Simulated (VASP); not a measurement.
# LaBi2ClO4 (P4/mmm) in VASP: single point with r2SCAN

Aim: the single point of LaBi2ClO4 with r2SCAN.

Everything below comes from runs of VASP 6.6.1. Logs are shortened: lines on timing, memory, paths and dates and some standing lists are left out, and cuts for length are marked.

### 1 The cell of the first run

The structure is tetragonal, space group P4/mmm (No. 123). The conventional cell has a = 3.953 Å, b = 3.953 Å, c = 9.158 Å, α = 90.00°, β = 90.00°, γ = 90.00°. La (site symmetry 4/mmm) has 8 O at 2.49 Å within 3.3 Å. Bi (site symmetry 4mm) has 4 O at 2.25 Å within 3.0 Å. Cl (site symmetry 4/mmm) has 8 Bi at 3.43 Å and 8 O at 3.64 Å and 4 Cl at 3.95 Å and 2 La at 4.58 Å within 4.6 Å. O (site symmetry 2mm) has 2 Bi at 2.25 Å and 2 La at 2.49 Å and 5 O at 2.80 to 3.04 Å within 3.1 Å.

### 2 Single point, r2SCAN

POSCAR

```
LaBi2ClO4
1.0
    3.9529959447      0.0000000000      0.0000000000
    0.0000000000      3.9529959447      0.0000000000
    0.0000000000      0.0000000000      9.1578237226
La Bi Cl O
1 2 1 4
Direct
    0.0000000000      0.0000000000      0.0000000000
    0.5000000000      0.5000000000      0.2828160850
    0.5000000000      0.5000000000      0.7171839150
    0.0000000000      0.0000000000      0.5000000000
    0.0000000000      0.5000000000      0.1661919071
    0.0000000000      0.5000000000      0.8338080929
    0.5000000000      0.0000000000      0.1661919071
    0.5000000000      0.0000000000      0.8338080929
```

INCAR.step1

```
ALGO = Normal
EDIFF = 1E-4
ENCUT = 520
GGA = PE
ISMEAR = 0
LASPH = True
LCHARG = False
LREAL = False
LWAVE = True
NBANDS = 46
NELM = 100
PREC = Accurate
SIGMA = 0.02
```

INCAR.step2

```
ALGO = Normal
EDIFF = 1E-7
ENCUT = 520
ISIF = 2
ISMEAR = 0
ISTART = 1
LASPH = True
LCHARG = False
LMIXTAU = True
LREAL = False
LWAVE = False
METAGGA = R2SCAN
NBANDS = 46
NELM = 100
PREC = Accurate
SIGMA = 0.02
```

KPOINTS

```
k-points
0
Gamma
  8 8 4
```

Potentials or basis: VASP PAW PBE potentials, release 64 (La, Bi_d, Cl, O).

The run is started by

```
cat potpaw_PBE.64/La/POTCAR potpaw_PBE.64/Bi_d/POTCAR potpaw_PBE.64/Cl/POTCAR potpaw_PBE.64/O/POTCAR > POTCAR
cp INCAR.step1 INCAR
mpirun -np 1 vasp_std > vasp.out
cp INCAR.step2 INCAR
mpirun -np 1 vasp_std > vasp.out
```

OUTCAR:

```text
EDIFF = 1E-7
   ENCUT = 520
   ISIF = 2
   ISMEAR = 0
   ISTART = 1
   LASPH = True
   LREAL = False
   METAGGA = R2SCAN
   NELM = 100
   PREC = Accurate

 ion  position               nearest neighbor table
   1  0.000  0.000  0.000-   5 2.49   6 2.49   7 2.49   8 2.49   5 2.49   6 2.49   7 2.49   8 2.49

   2  0.500  0.500  0.283-   5 2.25   7 2.25   7 2.25   5 2.25
   3  0.500  0.500  0.717-   6 2.25   8 2.25   8 2.25   6 2.25
   4  0.000  0.000  0.500-
   5  0.000  0.500  0.166-   2 2.25   2 2.25   1 2.49   1 2.49
   6  0.000  0.500  0.834-   3 2.25   3 2.25   1 2.49   1 2.49
   7  0.500  0.000  0.166-   2 2.25   2 2.25   1 2.49   1 2.49
   8  0.500  0.000  0.834-   3 2.25   3 2.25   1 2.49   1 2.49

  LATTYP: Found a simple tetragonal cell.
 ALAT       =     3.9529959447
 C/A-ratio  =     2.3166792607

  Lattice vectors:

 A1 = (   3.9529959447,   0.0000000000,   0.0000000000)
 A2 = (   0.0000000000,   3.9529959447,   0.0000000000)
 A3 = (   0.0000000000,   0.0000000000,   9.1578237226)

Analysis of symmetry for initial positions (statically):
=====================================================================
 Subroutine PRICEL returns:
 Original cell was already a primitive cell.

 Routine SETGRP: Setting up the symmetry group for a
 simple tetragonal supercell.

 Subroutine GETGRP returns: Found 16 space group operations
 (whereof 16 operations were pure point group operations)
 out of a pool of 16 trial point group operations.

The static configuration has the point symmetry D_4h.

Analysis of symmetry for dynamics (positions and initial velocities):
=====================================================================
 Subroutine PRICEL returns:
 Original cell was already a primitive cell.

 Routine SETGRP: Setting up the symmetry group for a
 simple tetragonal supercell.

 Subroutine GETGRP returns: Found 16 space group operations
 (whereof 16 operations were pure point group operations)
 out of a pool of 16 trial point group operations.

The dynamic configuration has the point symmetry D_4h.

 Subroutine INISYM returns: Found 16 space group operations
 (whereof 16 operations are pure point group operations),
 and found     1 'primitive' translations

----------------------------------------------------------------------------------------

                                     Primitive cell

  volume of cell :     143.1018

  direct lattice vectors                    reciprocal lattice vectors
     3.952995945  0.000000000  0.000000000     0.252972686  0.000000000  0.000000000
     0.000000000  3.952995945  0.000000000     0.000000000  0.252972686  0.000000000
     0.000000000  0.000000000  9.157823723     0.000000000  0.000000000  0.109196249

  length of vectors
     3.952995945  3.952995945  9.157823723     0.252972686  0.252972686  0.109196249

  position of ions in fractional coordinates (direct lattice)
     0.000000000  0.000000000  0.000000000
     0.500000000  0.500000000  0.282816085
     0.500000000  0.500000000  0.717183915
     0.000000000  0.000000000  0.500000000
     0.000000000  0.500000000  0.166191907
     0.000000000  0.500000000  0.833808093
     0.500000000  0.000000000  0.166191907
     0.500000000  0.000000000  0.833808093

  ion indices of the primitive-cell ions
   primitive index   ion index
                 1           1
                 2           2
                 3           3
                 4           4
                 5           5
                 6           6
                 7           7
                 8           8

----------------------------------------------------------------------------------------

 KPOINTS: k-points

Automatic generation of k-mesh.
 Grid dimensions read from file:
 generate k-points for:    8    8    4

 Generating k-lattice:

  Cartesian coordinates                     Fractional coordinates (reciprocal lattice)
     0.031621586  0.000000000  0.000000000     0.125000000  0.000000000  0.000000000
     0.000000000  0.031621586  0.000000000     0.000000000  0.125000000  0.000000000
     0.000000000  0.000000000  0.027299062     0.000000000  0.000000000  0.250000000

  Length of vectors
     0.031621586  0.031621586  0.027299062

  Shift w.r.t. Gamma in fractional coordinates (k-lattice)
     0.000000000  0.000000000  0.000000000

 Subroutine IBZKPT returns following result:
 ===========================================

 Found     45 irreducible k-points:

 Following reciprocal coordinates:
            Coordinates               Weight
  0.000000  0.000000  0.000000      1.000000
  0.125000  0.000000  0.000000      4.000000
  0.250000  0.000000  0.000000      4.000000
  0.375000  0.000000  0.000000      4.000000
  0.500000  0.000000  0.000000      2.000000
  0.125000  0.125000  0.000000      4.000000
[... 16 lines left out ...]
  0.375000  0.125000  0.250000     16.000000
  0.500000  0.125000  0.250000      8.000000
 [... further k-points ...]
   k-points           NKPTS =     45   k-points in BZ     NKDIM =     45   number of bands    NBANDS=     46
   number of dos      NEDOS =    301   number of ions     NIONS =      8
   total plane-waves  NPLWV =  63000
   dimension x,y,z NGX =    30 NGY =   30 NGZ =   70
   dimension x,y,z NGXF=    60 NGYF=   60 NGZF=  140
   ions per type =               1   2   1   4
   NGX,Y,Z   is equivalent  to a cutoff of  12.62, 12.62, 12.71 a.u.
   NGXF,Y,Z  is equivalent  to a cutoff of  25.23, 25.23, 25.41 a.u.
 SYSTEM =  unknown system
   PREC   = accura    normal or accurate (medium, high low for compatibility)
   ISTART =      1    job   : 0-new  1-cont  2-samecut
   ICHARG =      0    charge: 1-file 2-atom 10-const
   ISPIN  =      1    spin polarized calculation?
   LNONCOLLINEAR =      F non collinear calculations
   LSORBIT =      F    spin-orbit coupling
   LASPH  =      T    aspherical Exc in radial PAW
   ENCUT  =  520.0 eV  38.22 Ry    6.18 a.u.   7.35  7.35 17.03*2*pi/ulx,y,z
   NELM   =    100;   NELMIN=  2; NELMDL=  0     # of ELM steps
   EDIFF  = 0.1E-06   stopping-criterion for ELM
   LREAL  =      F    real-space projection
   EDIFFG = 0.1E-05   stopping-criterion for IOM
   NSW    =      0    number of steps for IOM
   IBRION =     -1    ionic relax: 0-MD 1-quasi-New 2-CG
   NFREE  =      0    steps in history (QN), initial steepest desc. (CG)
   ISIF   =      2    stress and relaxation
   ISYM   =      2    0-nonsym 1-usesym 2-fastsym
   POTIM  = 0.5000    time-step for ionic-motion
   TEBEG  =    0.0;   TEEND  =   0.0 temperature during run
   PSTRESS=    0.0 pullay stress
   NELECT =      72.0000    total number of electrons
   NUPDOWN=      -1.0000    fix difference up-down
   EMIN   =  10.00;   EMAX   =-10.00  energy-range for DOS
   EFERMI =   0.00;   METHOD = LEGACY
   ISMEAR =     0;   SIGMA  =   0.02  broadening in eV -4-tet -1-fermi 0-gaus
   EFERMI_NEDOS =   21; number of points for ismear=-14 and -15
   IALGO  =     38    algorithm
   IMIX   =      4    mixing-type and parameters
     AMIX     =   0.40;   BMIX     =  1.00
     AMIX_MAG =   1.60;   BMIX_MAG =  1.00
  volume/ion in A,a.u.               =      17.89       120.71
  Fermi-wavevector in a.u.,A,eV,Ry     =   1.302079  2.460572 23.067449  1.695410
  Thomas-Fermi vector in A             =   2.433171
   LORBIT       =      0    0 simple, 1 ext, 2 COOP (PROOUT), +10 PAW based schemes
   METAGGA = R2SCAN    functional components
   LHFCALC =     F    Hartree Fock is set to
   AEXX    =    0.0000 exact exchange contribution
   IVDW    =     0    specifies the selected vdW correction
   LEPSILON=     F    determine dielectric tensor
   LRPA    =     F    only Hartree local field effects (RPA)
 non-spin polarized calculation
 Gauss-broadening in eV      SIGMA  =   0.02
  energy-cutoff  :      520.00
  volume of cell :      143.10
 maximum number of plane-waves:      3894
 NGX is ok and might be reduce to    30
   NGX = 15   NGY = 15   NGZ = 35

 number of electron      71.9999994 magnetization

 Free energy of the ion-electron system (eV)
  ---------------------------------------------------
  ext. energy  EPLUGINS =         0.00000000
  ---------------------------------------------------
  free energy    TOTEN  =      -194.21416223 eV

  energy without entropy =     -194.21416223  energy(sigma->0) =     -194.21416223

 E-fermi :   4.8138     XC(G=0): -10.7759

 val. band max:        4.7177445637   @ k =   0.5000   0.0000   0.5000
 cond. band min:       6.3785595951   @ k =   0.0000   0.0000   0.0000
 fundamental gap:      1.6608150314
 Fermi energy:         4.8138414296

 k-point     1 :       0.0000    0.0000    0.0000
  band No.  band energies     occupation
      1     -25.7395      2.00000
      2     -17.8484      2.00000
      3     -17.8453      2.00000
      4     -17.6997      2.00000
      5     -17.6819      2.00000
      6     -17.6710      2.00000
[... 38 lines left out ...]
     45      11.2179      0.00000
     46      11.3824      0.00000

 k-point     2 :       0.1250    0.0000    0.0000
  band No.  band energies     occupation
      1     -25.7294      2.00000
      2     -17.8399      2.00000
      3     -17.8362      2.00000
      4     -17.7036      2.00000
      5     -17.6920      2.00000
      6     -17.6722      2.00000
[... 38 lines left out ...]
     45      11.1532      0.00000
     46      11.2181      0.00000

 k-point     3 :       0.2500    0.0000    0.0000
  band No.  band energies     occupation
      1     -25.7047      2.00000
      2     -17.8203      2.00000
      3     -17.8158      2.00000
      4     -17.7214      2.00000
      5     -17.7178      2.00000
      6     -17.6697      2.00000
[... 38 lines left out ...]
     45      11.1396      0.00000
     46      11.1915      0.00000

 k-point     4 :       0.3750    0.0000    0.0000
  band No.  band energies     occupation
      1     -25.6797      2.00000
      2     -17.7996      2.00000
      3     -17.7979      2.00000
      4     -17.7463      2.00000
      5     -17.7434      2.00000
      6     -17.6687      2.00000
[... 920 lines left out ...]
     45      11.0383      0.00000
     46      11.1132      0.00000

 k-point    23 :       0.3750    0.1250    0.2500
  band No.  band energies     occupation
      1     -25.6697      2.00000
      2     -17.7980      2.00000
      3     -17.7944      2.00000
      4     -17.7495      2.00000
      5     -17.7437      2.00000
      6     -17.6704      2.00000
[... 38 lines left out ...]
     45      10.9811      0.00000
     46      11.0285      0.00000

 k-point    24 :       0.5000    0.1250    0.2500
  band No.  band energies     occupation
      1     -25.6593      2.00000
      2     -17.7937      2.00000
      3     -17.7844      2.00000
      4     -17.7608      2.00000
      5     -17.7545      2.00000
      6     -17.6700      2.00000
[... 38 lines left out ...]
     45      10.9699      0.00000
     46      11.0228      0.00000

 [... further k-points ...]
[... 5 lines left out ...]
  --------------------------------------------------------------------------------------
  -------------------------------------------------------------------------------------
  Total        0.2331225      0.2331225      0.0130878      0.0000000     -0.0000000      0.0000000
  in kB        2.6100559      2.6100559      0.1465320      0.0000000     -0.0000000      0.0000000
  external PRESSURE =       1.7888813 kB  Pullay stress =       0.0000000 kB

 VOLUME and BASIS-vectors are now :
 -----------------------------------------------------------------------------
  energy-cutoff  :      520.00
  volume of cell :      143.10
      direct lattice vectors                 reciprocal lattice vectors
     3.952995945  0.000000000  0.000000000     0.252972686  0.000000000  0.000000000
     0.000000000  3.952995945  0.000000000     0.000000000  0.252972686  0.000000000
     0.000000000  0.000000000  9.157823723     0.000000000  0.000000000  0.109196249

 POSITION                                       TOTAL-FORCE (eV/Angst)
 -----------------------------------------------------------------------------------
      0.00000      0.00000      0.00000        -0.000000     -0.000000      0.000000
      1.97650      1.97650      2.58998        -0.000000      0.000000      0.123109
      1.97650      1.97650      6.56784        -0.000000     -0.000000     -0.123109
      0.00000      0.00000      4.57891        -0.000000     -0.000000      0.000000
      0.00000      1.97650      1.52196         0.000000      0.000000     -0.077831
      0.00000      1.97650      7.63587        -0.000000     -0.000000      0.077831
      1.97650      0.00000      1.52196         0.000000      0.000000     -0.077831
      1.97650      0.00000      7.63587         0.000000      0.000000      0.077831
 -----------------------------------------------------------------------------------
    total drift:                                0.000000     -0.000000      0.000000

  FREE ENERGIE OF THE ION-ELECTRON SYSTEM (eV)
  ---------------------------------------------------
  free  energy   TOTEN  =      -194.2141622322 eV

  energy  without entropy=     -194.2141622322  energy(sigma->0) =     -194.21416223
```

It took 16 min on 1 thread of Intel Xeon Platinum 8488C (Sapphire Rapids), shared host; peak memory 0.47 GiB.

Results:

| Property | Result |
| --- | --- |
| Free energy | -194.2142 eV |
| Pressure | 0.2 GPa |
| Largest force | 0.123 eV/Å |
| Band gap on the k mesh | 1.66 eV (least direct gap 2.07 eV) |

Forces in eV/Å, atoms in the order of the input:
```
La   0.000  0.000  0.000
Bi   0.000  0.000  0.123
Bi   0.000  0.000 -0.123
Cl   0.000  0.000  0.000
O    0.000  0.000 -0.078
O    0.000  0.000  0.078
O    0.000  0.000 -0.078
O    0.000  0.000  0.078
```

Levels at points of the mesh, in eV from the valence-band top:
```tsv
k point	band 34	band 35	band 36	band 37	band 38	band 39
(0.00, 0.00, 0.00)	-0.51	-0.51	-0.41	1.66	4.12	6.06
(0.50, 0.00, 0.00)	-0.68	-0.28	-0.19	3.91	4.89	5.71
(0.50, 0.50, 0.00)	-0.63	-0.48	-0.27	4.29	4.68	4.68
(0.00, 0.00, 0.50)	-0.60	-0.52	-0.52	2.04	3.56	6.03
(0.50, 0.00, 0.50)	-0.69	-0.45	0.00	4.47	5.23	5.27
(0.50, 0.50, 0.50)	-0.63	-0.48	-0.27	4.76	4.76	4.91
```

Caveat: the PAW data sets were made with another functional, which shifts forces and pressure a little; spin-orbit coupling is left out, which moves the levels of the heavy elements.
